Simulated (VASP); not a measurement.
# Be3Ru (I4/mmm) in VASP: notebook

The runs below take Be3Ru through single point, with r2SCAN.

Program: VASP 6.6.1. These are calculated values, not measurements. Logs are shortened: lines on timing, memory, paths and dates and some standing lists are left out, and cuts for length are marked.

**1. The cell of the first run**

The structure is tetragonal, space group I4/mmm (No. 139). The conventional cell has a = 3.165 Å, b = 3.165 Å, c = 7.497 Å, α = 90.00°, β = 90.00°, γ = 90.00°. Be (site symmetry -4m2) has 8 Be at 2.24 to 2.45 Å and 4 Ru at 2.45 Å within 3.0 Å. Within 3.0 Å of Be (site symmetry 4/mmm) lie 4 Ru at 2.24 Å and 8 Be at 2.45 Å. Within 3.0 Å of Ru (site symmetry 4/mmm) lie 12 Be at 2.24 to 2.45 Å.

**2. Single point, r2SCAN**

POSCAR reads:

```
Be3Ru
1.0
   -1.5825545000      1.5825545000      3.7486460000
    1.5825545000     -1.5825545000      3.7486460000
    1.5825545000      1.5825545000     -3.7486460000
Be Ru
3 1
Direct
    0.7500000000      0.2500000000      0.5000000000
    0.2500000000      0.7500000000      0.5000000000
    0.5000000000      0.5000000000      0.0000000000
    0.0000000000      0.0000000000      0.0000000000
```

INCAR.step1 reads:

```
PREC = Accurate
ENCUT = 660
ISMEAR = -1
SIGMA = 0.1
LREAL = False
LASPH = True
NELM = 120
NBANDS = 18
GGA = PE
ALGO = Normal
EDIFF = 1E-5
LWAVE = True
LCHARG = False
GGA_COMPAT = False
```

INCAR.step2 reads:

```
PREC = Accurate
ENCUT = 660
EDIFF = 1E-6
ISMEAR = -1
SIGMA = 0.1
LREAL = False
LASPH = True
NELM = 120
ALGO = Normal
ISIF = 2
LWAVE = False
LCHARG = True
METAGGA = R2SCAN
LMIXTAU = True
LELF = True
LVHAR = True
NBANDS = 18
ISTART = 1
GGA_COMPAT = False
```

KPOINTS reads:

```
Automatic mesh
0
Gamma
  4 4 4
```

Potentials or basis: VASP PAW PBE potentials, release 64 (Be, Ru_pv).

Command:

```
cat potpaw_PBE.64/Be/POTCAR potpaw_PBE.64/Ru_pv/POTCAR > POTCAR
cp INCAR.step1 INCAR
mpirun -np 1 vasp_std > vasp.out
cp INCAR.step2 INCAR
mpirun -np 1 vasp_std > vasp.out
```

OUTCAR:

```text
PREC = Accurate
   ENCUT = 660
   EDIFF = 1E-6
   ISMEAR = -1
   LREAL = False
   LASPH = True
   NELM = 120
   ISIF = 2
   METAGGA = R2SCAN
   ISTART = 1

 ion  position               nearest neighbor table
   1  0.750  0.250  0.500-   2 2.24   2 2.24   2 2.24   2 2.24   4 2.45   4 2.45   4 2.45   4 2.45

   2  0.250  0.750  0.500-   1 2.24   1 2.24   1 2.24   1 2.24   4 2.45   4 2.45   4 2.45   4 2.45

   3  0.500  0.500  0.000-   4 2.24   4 2.24   4 2.24   4 2.24
   4  0.000  0.000  0.000-   3 2.24   3 2.24   3 2.24   3 2.24   2 2.45   1 2.45   2 2.45   2 2.45
                             1 2.45   1 2.45   2 2.45   1 2.45

  LATTYP: Found a body centered tetragonal cell.
 ALAT       =     3.1651090000
 C/A-ratio  =     2.3687310611

  Lattice vectors:

 A1 = (  -1.5825545000,   1.5825545000,   3.7486460000)
 A2 = (   1.5825545000,  -1.5825545000,   3.7486460000)
 A3 = (   1.5825545000,   1.5825545000,  -3.7486460000)

Analysis of symmetry for initial positions (statically):
=====================================================================
 Subroutine PRICEL returns:
 Original cell was already a primitive cell.

 Routine SETGRP: Setting up the symmetry group for a
 body centered tetragonal supercell.

 Subroutine GETGRP returns: Found 16 space group operations
 (whereof 16 operations were pure point group operations)
 out of a pool of 16 trial point group operations.

The static configuration has the point symmetry D_4h.

Analysis of symmetry for dynamics (positions and initial velocities):
=====================================================================
 Subroutine PRICEL returns:
 Original cell was already a primitive cell.

 Routine SETGRP: Setting up the symmetry group for a
 body centered tetragonal supercell.

 Subroutine GETGRP returns: Found 16 space group operations
 (whereof 16 operations were pure point group operations)
 out of a pool of 16 trial point group operations.

The dynamic configuration has the point symmetry D_4h.

 Subroutine INISYM returns: Found 16 space group operations
 (whereof 16 operations are pure point group operations),
 and found     1 'primitive' translations

----------------------------------------------------------------------------------------

                                     Primitive cell

  volume of cell :      37.5536

  direct lattice vectors                    reciprocal lattice vectors
    -1.582554500  1.582554500  3.748646000     0.000000000  0.315944885  0.133381493
[... 79 lines left out ...]
   LREAL  =      F    real-space projection
   EDIFFG = 0.1E-04   stopping-criterion for IOM
   NSW    =      0    number of steps for IOM
   IBRION =     -1    ionic relax: 0-MD 1-quasi-New 2-CG
   NFREE  =      0    steps in history (QN), initial steepest desc. (CG)
   ISIF   =      2    stress and relaxation
   ISYM   =      2    0-nonsym 1-usesym 2-fastsym
   POTIM  = 0.5000    time-step for ionic-motion
   TEBEG  =    0.0;   TEEND  =   0.0 temperature during run
   PSTRESS=    0.0 pullay stress
   NELECT =      20.0000    total number of electrons
   NUPDOWN=      -1.0000    fix difference up-down
   EMIN   =  10.00;   EMAX   =-10.00  energy-range for DOS
   EFERMI =   0.00;   METHOD = LEGACY
   ISMEAR =    -1;   SIGMA  =   0.10  broadening in eV -4-tet -1-fermi 0-gaus
   EFERMI_NEDOS =   21; number of points for ismear=-14 and -15
   IALGO  =     38    algorithm
   IMIX   =      4    mixing-type and parameters
     AMIX     =   0.40;   BMIX     =  1.00
     AMIX_MAG =   1.60;   BMIX_MAG =  1.00
  volume/ion in A,a.u.               =       9.39        63.36
  Fermi-wavevector in a.u.,A,eV,Ry     =   1.326990  2.507647 23.958524  1.760902
  Thomas-Fermi vector in A             =   2.456335
   LORBIT       =      0    0 simple, 1 ext, 2 COOP (PROOUT), +10 PAW based schemes
   METAGGA = R2SCAN    functional components
   LHFCALC =     F    Hartree Fock is set to
   AEXX    =    0.0000 exact exchange contribution
   IVDW    =     0    specifies the selected vdW correction
   LEPSILON=     F    determine dielectric tensor
   LRPA    =     F    only Hartree local field effects (RPA)
 non-spin polarized calculation
  energy-cutoff  :      660.00
  volume of cell :       37.55
 maximum number of plane-waves:      1476
 NGX is ok and might be reduce to    40
   NGX = 19   NGY = 19   NGZ = 19

 number of electron      20.0000001 magnetization

 Free energy of the ion-electron system (eV)
  ---------------------------------------------------
  ext. energy  EPLUGINS =         0.00000000
  ---------------------------------------------------
  free energy    TOTEN  =       -39.78023297 eV

  energy without entropy =      -39.75735431  energy(sigma->0) =      -39.76879364

 E-fermi :   8.4790     XC(G=0): -12.7617

 val. band max:        8.4269703212   @ k =  -0.2500   0.2500   0.0000
 cond. band min:       8.5798414219   @ k =   0.2500   0.2500   0.2500
 fundamental gap:      0.1528711007
 Fermi energy:         8.4790240770

 k-point     1 :       0.0000    0.0000    0.0000
  band No.  band energies     occupation
      1     -35.6969      2.00000
      2     -35.6969      2.00000
      3     -35.4037      2.00000
      4      -1.8651      2.00000
      5       4.1213      2.00000
      6       4.3628      2.00000
[... 250 lines left out ...]
      5       0.7482      2.00000
      6       4.2209      2.00000
[... 10 lines left out ...]
     17      17.6315      0.00000
     18      18.3609      0.00000

------------------------ aborting loop because EDIFF is reached ----------------------------------------

  FORCE on cell =-STRESS in cart. coord.  units (eV):
  Direction    XX          YY          ZZ          XY          YZ          ZX
  --------------------------------------------------------------------------------------
  -------------------------------------------------------------------------------------
  Total        0.1268448      0.1268448      0.1098679      0.0000000      0.0000000      0.0000000
  in kB        5.4116716      5.4116716      4.6873757      0.0000000      0.0000000      0.0000000
  external PRESSURE =       5.1702397 kB  Pullay stress =       0.0000000 kB

 VOLUME and BASIS-vectors are now :
 -----------------------------------------------------------------------------
  energy-cutoff  :      660.00
  volume of cell :       37.55
      direct lattice vectors                 reciprocal lattice vectors
    -1.582554500  1.582554500  3.748646000     0.000000000  0.315944885  0.133381493
     1.582554500 -1.582554500  3.748646000     0.315944885  0.000000000  0.133381493
     1.582554500  1.582554500 -3.748646000     0.315944885  0.315944885  0.000000000

 POSITION                                       TOTAL-FORCE (eV/Angst)
 -----------------------------------------------------------------------------------
      0.00000      1.58255      1.87432        -0.000000      0.000000     -0.000000
      1.58255      0.00000      1.87432         0.000000     -0.000000      0.000000
      0.00000      0.00000      3.74865        -0.000000     -0.000000     -0.000000
      0.00000      0.00000      0.00000        -0.000000     -0.000000     -0.000000
 -----------------------------------------------------------------------------------
    total drift:                               -0.000000     -0.000000      0.000000

  FREE ENERGIE OF THE ION-ELECTRON SYSTEM (eV)
  ---------------------------------------------------
  free  energy   TOTEN  =       -39.7802329698 eV

  energy  without entropy=      -39.7573543112  energy(sigma->0) =      -39.76879364
```

Run time: 1.9 min. Hardware: 1 thread of Intel Xeon Platinum 8259CL at 2.50GHz (Skylake/Cascade Lake), shared host; peak memory 0.26 GiB.

Results:

- Free energy: -39.7802 eV
- Pressure: 0.5 GPa

Levels at points of the mesh, in eV from the Fermi level:
```tsv
k point	band 7	band 8	band 9	band 10	band 11	band 12	band 13	band 14
(0.00, 0.00, 0.00)	-2.73	-2.73	-2.32	-1.47	4.68	4.68	5.83	5.83
(0.50, 0.00, 0.00)	-3.71	-2.73	-1.63	-0.67	0.43	3.64	5.94	8.01
(0.50, 0.50, 0.00)	-3.29	-3.23	-2.91	-1.86	0.10	1.48	6.21	6.42
(0.50, 0.50, 0.50)	-2.13	-1.48	-1.48	-1.43	0.97	0.97	8.73	8.77
```

Caveat: the k points lie up to 0.54 Å⁻¹ apart; an empty level that is flat over the whole mesh marks a ghost state of the potentials, not a band; the PAW data sets were made with another functional, which shifts forces and pressure a little.

**3. Single point, r2SCAN**

POSCAR is that of step 2.

INCAR.step1 reads:

```
SYSTEM = Be3Ru
  PREC = Accurate
  ENCUT = 660
  ISMEAR = -1
  SIGMA = 0.1
  LREAL = .FALSE.
  LASPH = .TRUE.
  NELM = 120
  NBANDS = 18
  GGA = PE
  ALGO = Normal
  EDIFF = 1E-5
  LWAVE = .TRUE.
  LCHARG = .FALSE.
  GGA_COMPAT = .FALSE.
```

INCAR.step2 reads:

```
SYSTEM = Be3Ru
  PREC = Accurate
  ENCUT = 660
  EDIFF = 1E-6
  ISMEAR = -1
  SIGMA = 0.1
  LREAL = .FALSE.
  LASPH = .TRUE.
  NELM = 120
  ALGO = Normal
  ISIF = 2
  LWAVE = .FALSE.
  LCHARG = .FALSE.
  METAGGA = R2SCAN
  LMIXTAU = .TRUE.
  NBANDS = 18
  ISTART = 1
  GGA_COMPAT = .FALSE.
```

KPOINTS reads:

```
regular mesh
0
G
  5 5 5
  0 0 0
```

Potentials or basis: VASP PAW PBE potentials, release 64 (Be, Ru_pv).

Command:

```
cat potpaw_PBE.64/Be/POTCAR potpaw_PBE.64/Ru_pv/POTCAR > POTCAR
cp INCAR.step1 INCAR
mpirun -np 1 vasp_std > vasp.out
cp INCAR.step2 INCAR
mpirun -np 1 vasp_std > vasp.out
```

OUTCAR:

```text
SYSTEM = Be3Ru
   PREC = Accurate
   ENCUT = 660
   EDIFF = 1E-6
   ISMEAR = -1
   LREAL = .FALSE.
   LASPH = .TRUE.
   NELM = 120
   ISIF = 2
   METAGGA = R2SCAN
   ISTART = 1

 ion  position               nearest neighbor table
   1  0.750  0.250  0.500-   2 2.24   2 2.24   2 2.24   2 2.24   4 2.45   4 2.45   4 2.45   4 2.45

   2  0.250  0.750  0.500-   1 2.24   1 2.24   1 2.24   1 2.24   4 2.45   4 2.45   4 2.45   4 2.45

   3  0.500  0.500  0.000-   4 2.24   4 2.24   4 2.24   4 2.24
   4  0.000  0.000  0.000-   3 2.24   3 2.24   3 2.24   3 2.24   2 2.45   1 2.45   2 2.45   2 2.45
                             1 2.45   1 2.45   2 2.45   1 2.45

  LATTYP: Found a body centered tetragonal cell.
 ALAT       =     3.1651090000
 C/A-ratio  =     2.3687310611

  Lattice vectors:

 A1 = (  -1.5825545000,   1.5825545000,   3.7486460000)
 A2 = (   1.5825545000,  -1.5825545000,   3.7486460000)
 A3 = (   1.5825545000,   1.5825545000,  -3.7486460000)

Analysis of symmetry for initial positions (statically):
=====================================================================
 Subroutine PRICEL returns:
 Original cell was already a primitive cell.

 Routine SETGRP: Setting up the symmetry group for a
 body centered tetragonal supercell.

 Subroutine GETGRP returns: Found 16 space group operations
 (whereof 16 operations were pure point group operations)
 out of a pool of 16 trial point group operations.

The static configuration has the point symmetry D_4h.

Analysis of symmetry for dynamics (positions and initial velocities):
=====================================================================
 Subroutine PRICEL returns:
 Original cell was already a primitive cell.

 Routine SETGRP: Setting up the symmetry group for a
[... 118 lines left out ...]
   ISMEAR =    -1;   SIGMA  =   0.10  broadening in eV -4-tet -1-fermi 0-gaus
   EFERMI_NEDOS =   21; number of points for ismear=-14 and -15
   IALGO  =     38    algorithm
   IMIX   =      4    mixing-type and parameters
     AMIX     =   0.40;   BMIX     =  1.00
     AMIX_MAG =   1.60;   BMIX_MAG =  1.00
  volume/ion in A,a.u.               =       9.39        63.36
  Fermi-wavevector in a.u.,A,eV,Ry     =   1.326990  2.507647 23.958524  1.760902
  Thomas-Fermi vector in A             =   2.456335
   LORBIT       =      0    0 simple, 1 ext, 2 COOP (PROOUT), +10 PAW based schemes
   METAGGA = R2SCAN    functional components
   LHFCALC =     F    Hartree Fock is set to
   AEXX    =    0.0000 exact exchange contribution
   IVDW    =     0    specifies the selected vdW correction
   LEPSILON=     F    determine dielectric tensor
   LRPA    =     F    only Hartree local field effects (RPA)
 non-spin polarized calculation
  energy-cutoff  :      660.00
  volume of cell :       37.55
 maximum number of plane-waves:      1468
 NGX is ok and might be reduce to    40
   NGX = 19   NGY = 19   NGZ = 19

 number of electron      20.0000001 magnetization

 Free energy of the ion-electron system (eV)
  ---------------------------------------------------
  ext. energy  EPLUGINS =         0.00000000
  ---------------------------------------------------
  free energy    TOTEN  =       -39.90722166 eV

  energy without entropy =      -39.89120950  energy(sigma->0) =      -39.89921558

 E-fermi :   8.5647     XC(G=0): -12.7594

 val. band max:        7.7584823862   @ k =   0.4000   0.2000   0.0000
 cond. band min:       8.5863467147   @ k =  -0.4000   0.4000   0.4000
 fundamental gap:      0.8278643285
 Fermi energy:         8.5646590947

 k-point     1 :       0.0000    0.0000    0.0000
  band No.  band energies     occupation
      1     -35.5693      2.00000
      2     -35.5693      2.00000
      3     -35.3155      2.00000
      4      -1.8695      2.00000
      5       4.1874      2.00000
      6       4.4029      2.00000
[... 355 lines left out ...]
      5       1.4314      2.00000
      6       4.2784      2.00000
[... 10 lines left out ...]
     17      17.7780      0.00000
     18      19.2352      0.00000

------------------------ aborting loop because EDIFF is reached ----------------------------------------

  FORCE on cell =-STRESS in cart. coord.  units (eV):
  Direction    XX          YY          ZZ          XY          YZ          ZX
  --------------------------------------------------------------------------------------
  -------------------------------------------------------------------------------------
  Total        0.1511553      0.1511553     -0.4359329      0.0000000      0.0000000      0.0000000
  in kB        6.4488477      6.4488477    -18.5985217      0.0000000      0.0000000      0.0000000
  external PRESSURE =      -1.9002755 kB  Pullay stress =       0.0000000 kB

 VOLUME and BASIS-vectors are now :
 -----------------------------------------------------------------------------
  energy-cutoff  :      660.00
  volume of cell :       37.55
      direct lattice vectors                 reciprocal lattice vectors
    -1.582554500  1.582554500  3.748646000     0.000000000  0.315944885  0.133381493
     1.582554500 -1.582554500  3.748646000     0.315944885  0.000000000  0.133381493
     1.582554500  1.582554500 -3.748646000     0.315944885  0.315944885  0.000000000

 POSITION                                       TOTAL-FORCE (eV/Angst)
 -----------------------------------------------------------------------------------
      0.00000      1.58255      1.87432        -0.000000      0.000000      0.000000
      1.58255      0.00000      1.87432         0.000000     -0.000000      0.000000
      0.00000      0.00000      3.74865        -0.000000     -0.000000     -0.000000
      0.00000      0.00000      0.00000        -0.000000     -0.000000     -0.000000
 -----------------------------------------------------------------------------------
    total drift:                               -0.000000     -0.000000      0.000000

  FREE ENERGIE OF THE ION-ELECTRON SYSTEM (eV)
  ---------------------------------------------------
  free  energy   TOTEN  =       -39.9072216628 eV

  energy  without entropy=      -39.8912095047  energy(sigma->0) =      -39.89921558
```

OSZICAR.step1:

```text
N       E                     dE             d eps       ncg     rms          rms(c)
DAV:   1     0.152016187735E+03    0.15202E+03   -0.11956E+04   648   0.126E+03
DAV:   2    -0.201724769356E+02   -0.17219E+03   -0.16656E+03   682   0.338E+02
DAV:   3    -0.240374713111E+02   -0.38650E+01   -0.38175E+01   916   0.531E+01
DAV:   4    -0.240680049144E+02   -0.30534E-01   -0.30474E-01   758   0.449E+00
DAV:   5    -0.240685709807E+02   -0.56607E-03   -0.56592E-03   932   0.555E-01    0.183E+01
DAV:   6    -0.229377178668E+02    0.11309E+01   -0.18895E+01   692   0.346E+01    0.748E+00
DAV:   7    -0.219080308737E+02    0.10297E+01   -0.50655E+00   664   0.188E+01    0.239E+00
DAV:   8    -0.218746290891E+02    0.33402E-01   -0.86161E-02   728   0.234E+00    0.116E+00
DAV:   9    -0.218665240630E+02    0.81050E-02   -0.16264E-02   890   0.943E-01    0.305E-01
DAV:  10    -0.218660759630E+02    0.44810E-03   -0.23385E-03   770   0.416E-01    0.794E-02
DAV:  11    -0.218660719423E+02    0.40207E-05   -0.16276E-04   854   0.106E-01    0.223E-02
DAV:  12    -0.218660700735E+02    0.18688E-05   -0.56877E-06   476   0.188E-02
   1 F= -.21866070E+02 E0= -.21857432E+02  d E =-.172769E-01
```

It took 2.2 min on 1 thread of Intel Xeon Platinum 8259CL at 2.50GHz (Skylake/Cascade Lake), shared host; peak memory 0.26 GiB.

What came out:

```
Free energy            : -39.9072 eV
Pressure               : -0.2 GPa
Band gap on the k mesh : zero (bands 10 and 11 overlap by 0.13 eV)
```

Stress tensor (GPa, compression positive):
```
 0.64  0.00  0.00
 0.00  0.64  0.00
 0.00  0.00 -1.86
```

Levels at points of the mesh, in eV from the Fermi level:
```tsv
k point	band 8	band 9	band 10	band 11	band 12	band 13
(0.00, 0.00, 0.00)	-2.77	-2.42	-1.44	4.61	4.61	5.74
```

Caveat: the k points lie up to 0.43 Å⁻¹ apart; an empty level that is flat over the whole mesh marks a ghost state of the potentials, not a band; the PAW data sets were made with another functional, which shifts forces and pressure a little.

**4. Single point, r2SCAN**

POSCAR is that of step 3.

INCAR.step1 reads:

```
  PREC = Accurate
  ENCUT = 660
  ISMEAR = -1
  SIGMA = 0.1
  LREAL = False
  LASPH = True
  NELM = 120
  NBANDS = 18
  GGA = PE
  ALGO = Normal
  EDIFF = 1E-5
  LWAVE = True
  LCHARG = False
  GGA_COMPAT = False
```

INCAR.step2 reads:

```
  PREC = Accurate
  ENCUT = 660
  EDIFF = 1E-6
  ISMEAR = -1
  SIGMA = 0.1
  LREAL = False
  LASPH = True
  NELM = 120
  ALGO = Normal
  ISIF = 2
  LWAVE = False
  LCHARG = False
  METAGGA = R2SCAN
  LMIXTAU = True
  NBANDS = 18
  ISTART = 1
  GGA_COMPAT = False
```

KPOINTS reads:

```
Automatic mesh
0
Gamma
  6 6 6
```

Command:

```
cat potpaw_PBE.64/Be/POTCAR potpaw_PBE.64/Ru_pv/POTCAR > POTCAR
cp INCAR.step1 INCAR
mpirun -np 1 vasp_std > vasp.out
cp INCAR.step2 INCAR
mpirun -np 1 vasp_std > vasp.out
```

Wall time 3 min (1 thread of Intel Xeon Platinum 8259CL at 2.50GHz (Skylake/Cascade Lake), shared host); peak memory 0.27 GiB.

It converged, with:

* Free energy: -39.8521 eV
* Pressure: 0.0 GPa
* Band gap on the k mesh: zero (bands 10 and 11 overlap by 0.02 eV)

Stress tensor (GPa, compression positive):
```
0.01 0.00 0.00
0.00 0.01 0.00
0.00 0.00 0.12
```

Levels at points of the mesh, in eV from the Fermi level:
```tsv
k point	band 8	band 9	band 10	band 11	band 12	band 13
(0.00, 0.00, 0.00)	-2.69	-2.29	-1.40	4.71	4.71	5.86
(0.50, 0.00, 0.00)	-2.68	-1.58	-0.64	0.48	3.69	5.97
(0.50, 0.50, 0.00)	-3.19	-2.88	-1.82	0.16	1.53	6.25
(0.50, 0.50, 0.50)	-1.42	-1.42	-1.36	1.00	1.00	8.76
```

Caveat: an empty level that is flat over the whole mesh marks a ghost state of the potentials, not a band; the PAW data sets were made with another functional, which shifts forces and pressure a little.

(Continued in part 2 of 2.)

The gap in the log of VASP goes by the Fermi energy; the results here count the filled bands.